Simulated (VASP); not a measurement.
# YHg (Cmmm) in VASP: single point with r2SCAN

Aim: the single point of YHg with r2SCAN.

Everything below comes from runs of VASP 6.6.1. Logs are shortened: lines on timing, memory, paths and dates and some standing lists are left out, and cuts for length are marked.

**1. The cell of the first run**

The structure is orthorhombic, space group Cmmm (No. 65). The conventional cell has a = 5.142 Å, b = 5.272 Å, c = 3.682 Å, α = 90.00°, β = 90.00°, γ = 90.00°. Within 4.2 Å of Y (site symmetry mmm) lie 8 Hg at 3.16 to 3.22 Å and 6 Y at 3.68 Å. Hg (site symmetry mmm) has 8 Y at 3.16 to 3.22 Å and 6 Hg at 3.68 Å within 4.2 Å.

**2. Single point, r2SCAN (strain +0.0250 x Voigt [0, 0, 0, 0, 0, 1])**

File POSCAR:

```
YHg
1.0
    3.6820000000      0.0460250000      0.0000000000
    0.0460250000      3.6820000000      0.0000000000
    0.0000000000      0.0000000000      3.6820000000
Y Hg
1 1
Direct
    0.5000000000      0.5000000000      0.5000000000
    0.0000000000      0.0000000000      0.0000000000
```

File INCAR.step1:

```
SYSTEM = YHg
ALGO     = Normal         ! electronic algorithm
EDIFF    = 1E-4           ! SCF threshold, eV
ENCUT    = 520            ! plane-wave cutoff, eV
GGA      = PE             ! functional
ISMEAR   = 0              ! smearing method
LASPH    = .TRUE.         ! aspherical terms in the spheres
LCHARG   = .FALSE.        ! write CHGCAR
LREAL    = .FALSE.        ! projectors in reciprocal space
LWAVE    = .TRUE.         ! write WAVECAR
NBANDS   = 18             ! bands
NELM     = 100            ! most SCF steps
PREC     = Accurate       ! precision mode
SIGMA    = 0.15           ! smearing width, eV
```

File INCAR.step2:

```
SYSTEM = YHg
ALGO     = Normal         ! electronic algorithm
EDIFF    = 1E-6           ! SCF threshold, eV
ENCUT    = 520            ! plane-wave cutoff, eV
ISIF     = 2              ! what is computed and relaxed
ISMEAR   = 0              ! smearing method
ISTART   = 1            
LASPH    = .TRUE.         ! aspherical terms in the spheres
LCHARG   = .FALSE.        ! write CHGCAR
LMIXTAU  = .TRUE.       
LREAL    = .FALSE.        ! projectors in reciprocal space
LWAVE    = .FALSE.        ! write WAVECAR
METAGGA  = R2SCAN         ! meta-GGA
NBANDS   = 18             ! bands
NELM     = 100            ! most SCF steps
PREC     = Accurate       ! precision mode
SIGMA    = 0.15           ! smearing width, eV
```

File KPOINTS:

```
k-points
0
G
  14 14 14
  0 0 0
```

Potentials or basis: VASP PAW PBE potentials, release 64 (Y_sv, Hg).

Command:

```bash
> cat potpaw_PBE.64/Y_sv/POTCAR potpaw_PBE.64/Hg/POTCAR > POTCAR
> cp INCAR.step1 INCAR
> mpirun -np 1 vasp_std > vasp.out
> cp INCAR.step2 INCAR
> mpirun -np 1 vasp_std > vasp.out
```

OUTCAR:

```text
SYSTEM = YHg
   EDIFF = 1E-6
   ENCUT = 520
   ISIF = 2
   ISMEAR = 0
   ISTART = 1
   LASPH = .TRUE.
   LREAL = .FALSE.
   METAGGA = R2SCAN
   NELM = 100
   PREC = Accurate

 ion  position               nearest neighbor table
   1  0.500  0.500  0.500-   2 3.16   2 3.16   2 3.16   2 3.16   2 3.22   2 3.22   2 3.22   2 3.22

   2  0.000  0.000  0.000-   1 3.16   1 3.16   1 3.16   1 3.16   1 3.22   1 3.22   1 3.22   1 3.22

  LATTYP: Found a base centered orthorhombic cell.
 ALAT       =     5.1420451574
 B/A-ratio  =     1.0253164557
 C/A-ratio  =     0.7160574999

  Lattice vectors:

 A1 = (  -0.0460250000,  -3.6820000000,   0.0000000000)
 A2 = (   3.6820000000,   0.0460250000,   0.0000000000)
 A3 = (   0.0000000000,   0.0000000000,   3.6820000000)

Analysis of symmetry for initial positions (statically):
=====================================================================
 Subroutine PRICEL returns:
 Original cell was already a primitive cell.

 Routine SETGRP: Setting up the symmetry group for a
 base centered orthorhombic supercell.

 Subroutine GETGRP returns: Found  8 space group operations
 (whereof  8 operations were pure point group operations)
 out of a pool of  8 trial point group operations.

The static configuration has the point symmetry D_2h.

Analysis of symmetry for dynamics (positions and initial velocities):
=====================================================================
 Subroutine PRICEL returns:
 Original cell was already a primitive cell.

 Routine SETGRP: Setting up the symmetry group for a
 base centered orthorhombic supercell.

 Subroutine GETGRP returns: Found  8 space group operations
 (whereof  8 operations were pure point group operations)
 out of a pool of  8 trial point group operations.

The dynamic configuration has the point symmetry D_2h.

 Subroutine INISYM returns: Found  8 space group operations
 (whereof  8 operations are pure point group operations),
 and found     1 'primitive' translations

----------------------------------------------------------------------------------------

                                     Primitive cell

  volume of cell :      49.9095

  direct lattice vectors                    reciprocal lattice vectors
     3.682000000  0.046025000  0.000000000     0.271633969 -0.003395425  0.000000000
     0.046025000  3.682000000  0.000000000    -0.003395425  0.271633969  0.000000000
     0.000000000  0.000000000  3.682000000     0.000000000  0.000000000  0.271591526

[... 81 lines left out ...]
   ENCUT  =  520.0 eV  38.22 Ry    6.18 a.u.   6.85  6.85  6.85*2*pi/ulx,y,z
   NELM   =    100;   NELMIN=  2; NELMDL=  0     # of ELM steps
   EDIFF  = 0.1E-05   stopping-criterion for ELM
   LREAL  =      F    real-space projection
   EDIFFG = 0.1E-04   stopping-criterion for IOM
   NSW    =      0    number of steps for IOM
   IBRION =     -1    ionic relax: 0-MD 1-quasi-New 2-CG
   NFREE  =      0    steps in history (QN), initial steepest desc. (CG)
   ISIF   =      2    stress and relaxation
   ISYM   =      2    0-nonsym 1-usesym 2-fastsym
   POTIM  = 0.5000    time-step for ionic-motion
   TEBEG  =    0.0;   TEEND  =   0.0 temperature during run
   PSTRESS=    0.0 pullay stress
   NELECT =      23.0000    total number of electrons
   NUPDOWN=      -1.0000    fix difference up-down
   EMIN   =  10.00;   EMAX   =-10.00  energy-range for DOS
   EFERMI =   0.00;   METHOD = LEGACY
   ISMEAR =     0;   SIGMA  =   0.15  broadening in eV -4-tet -1-fermi 0-gaus
   EFERMI_NEDOS =   21; number of points for ismear=-14 and -15
   IALGO  =     38    algorithm
   IMIX   =      4    mixing-type and parameters
     AMIX     =   0.40;   BMIX     =  1.00
     AMIX_MAG =   1.60;   BMIX_MAG =  1.00
  volume/ion in A,a.u.               =      24.95       168.40
  Fermi-wavevector in a.u.,A,eV,Ry     =   1.264512  2.389581 21.755587  1.598991
  Thomas-Fermi vector in A             =   2.397813
   LORBIT       =      0    0 simple, 1 ext, 2 COOP (PROOUT), +10 PAW based schemes
   METAGGA = R2SCAN    functional components
   LHFCALC =     F    Hartree Fock is set to
   AEXX    =    0.0000 exact exchange contribution
   IVDW    =     0    specifies the selected vdW correction
   LEPSILON=     F    determine dielectric tensor
   LRPA    =     F    only Hartree local field effects (RPA)
 non-spin polarized calculation
 Gauss-broadening in eV      SIGMA  =   0.15
  energy-cutoff  :      520.00
  volume of cell :       49.91
 maximum number of plane-waves:      1372
   NGX = 13   NGY = 13   NGZ = 13

 number of electron      23.0000001 magnetization

 Free energy of the ion-electron system (eV)
  ---------------------------------------------------
  ext. energy  EPLUGINS =         0.00000000
  ---------------------------------------------------
  free energy    TOTEN  =       -70.85758757 eV

  energy without entropy =      -70.84275804  energy(sigma->0) =      -70.85017280

 E-fermi :   4.1192     XC(G=0): -11.3809

 val. band max:        4.1149533760   @ k =  -0.2857   0.2143   0.1429
 cond. band min:       4.1210905747   @ k =  -0.2143   0.0714   0.2143
 fundamental gap:      0.0061371987
 Fermi energy:         4.1192012962

 k-point     1 :       0.0000    0.0000    0.0000
  band No.  band energies     occupation
      1     -40.7623      2.00000
      2     -19.9830      2.00000
      3     -19.9795      2.00000
      4     -19.9765      2.00000
      5      -4.3739      2.00000
      6      -4.1386      2.00000
[... 481 lines left out ...]
      5      -4.0091      2.00000
      6      -3.8129      2.00000
[... 10 lines left out ...]
     17      10.7658      0.00000
     18      12.3957      0.00000

 [... further k-points ...]

------------------------ aborting loop because EDIFF is reached ----------------------------------------

  FORCE on cell =-STRESS in cart. coord.  units (eV):
  Direction    XX          YY          ZZ          XY          YZ          ZX
  --------------------------------------------------------------------------------------
  -------------------------------------------------------------------------------------
  Total        0.4605654      0.4605654      0.4602355     -0.3430715      0.0000000      0.0000000
  in kB       14.7848996     14.7848996     14.7743110    -11.0131543      0.0000000      0.0000000
  external PRESSURE =      14.7813701 kB  Pullay stress =       0.0000000 kB

 VOLUME and BASIS-vectors are now :
 -----------------------------------------------------------------------------
  energy-cutoff  :      520.00
  volume of cell :       49.91
      direct lattice vectors                 reciprocal lattice vectors
     3.682000000  0.046025000  0.000000000     0.271633969 -0.003395425  0.000000000
     0.046025000  3.682000000  0.000000000    -0.003395425  0.271633969  0.000000000
     0.000000000  0.000000000  3.682000000     0.000000000  0.000000000  0.271591526

 POSITION                                       TOTAL-FORCE (eV/Angst)
 -----------------------------------------------------------------------------------
      1.86401      1.86401      1.84100         0.000000      0.000000      0.000000
      0.00000      0.00000      0.00000        -0.000000      0.000000      0.000000
 -----------------------------------------------------------------------------------
    total drift:                               -0.000000      0.000000      0.000000

  FREE ENERGIE OF THE ION-ELECTRON SYSTEM (eV)
  ---------------------------------------------------
  free  energy   TOTEN  =       -70.8575875657 eV

  energy  without entropy=      -70.8427580413  energy(sigma->0) =      -70.85017280
```

OUTCAR.step1:

```text
SYSTEM = YHg
   EDIFF = 1E-4
   ENCUT = 520
   GGA = PE
   ISMEAR = 0
   LASPH = .TRUE.
   LREAL = .FALSE.
[... 727 lines left out ...]
      1.86401      1.86401      1.84100        -0.000000      0.000000      0.000000
      0.00000      0.00000      0.00000         0.000000      0.000000      0.000000
 -----------------------------------------------------------------------------------
    total drift:                                0.000000      0.000000      0.000000

  FREE ENERGIE OF THE ION-ELECTRON SYSTEM (eV)
  ---------------------------------------------------
  free  energy   TOTEN  =        -7.6547308035 eV

  energy  without entropy=       -7.6316701251  energy(sigma->0) =       -7.64320046
```

OSZICAR.step1:

```text
N       E                     dE             d eps       ncg     rms          rms(c)
DAV:   1     0.135116477863E+03    0.13512E+03   -0.11855E+04 16568   0.122E+03
DAV:   2    -0.176219916470E+01   -0.13688E+03   -0.13275E+03 17796   0.306E+02
DAV:   3    -0.794584069183E+01   -0.61836E+01   -0.61301E+01 25984   0.532E+01
DAV:   4    -0.809534208200E+01   -0.14950E+00   -0.14915E+00 19724   0.585E+00
DAV:   5    -0.809733007549E+01   -0.19880E-02   -0.19873E-02 20588   0.589E-01    0.287E+01
DAV:   6    -0.772584712131E+01    0.37148E+00   -0.63615E-01 18436   0.710E+00    0.177E+01
DAV:   7    -0.766118907863E+01    0.64658E-01   -0.49354E-01 18750   0.457E+00    0.274E+00
DAV:   8    -0.765604926165E+01    0.51398E-02   -0.35998E-02 18292   0.134E+00    0.479E-01
DAV:   9    -0.765472650147E+01    0.13228E-02   -0.80153E-03 19120   0.619E-01    0.110E-01
DAV:  10    -0.765473080354E+01   -0.43021E-05   -0.35866E-04 18302   0.112E-01
   1 F= -.76547308E+01 E0= -.76432005E+01  d E =-.230607E-01
```

It took 8.6 min on 1 thread of Intel Xeon 6975P-C (Granite Rapids), shared host; peak memory 0.57 GiB.

Results:

| Property | Result |
| --- | --- |
| Free energy | -70.8576 eV |
| Pressure | 1.5 GPa |
| Band gap on the k mesh | zero (an odd number of electrons rules out a gap without spin polarisation) |

Stress tensor (GPa, compression positive):
```
 1.48 -1.10  0.00
-1.10  1.48  0.00
 0.00  0.00  1.48
```

Caveat: the cell differs from its parent crystal (strain +0.0250 x Voigt [0, 0, 0, 0, 0, 1]); the PAW data sets were made with another functional, which shifts forces and pressure a little; spin-orbit coupling is left out, which moves the levels of the heavy elements.
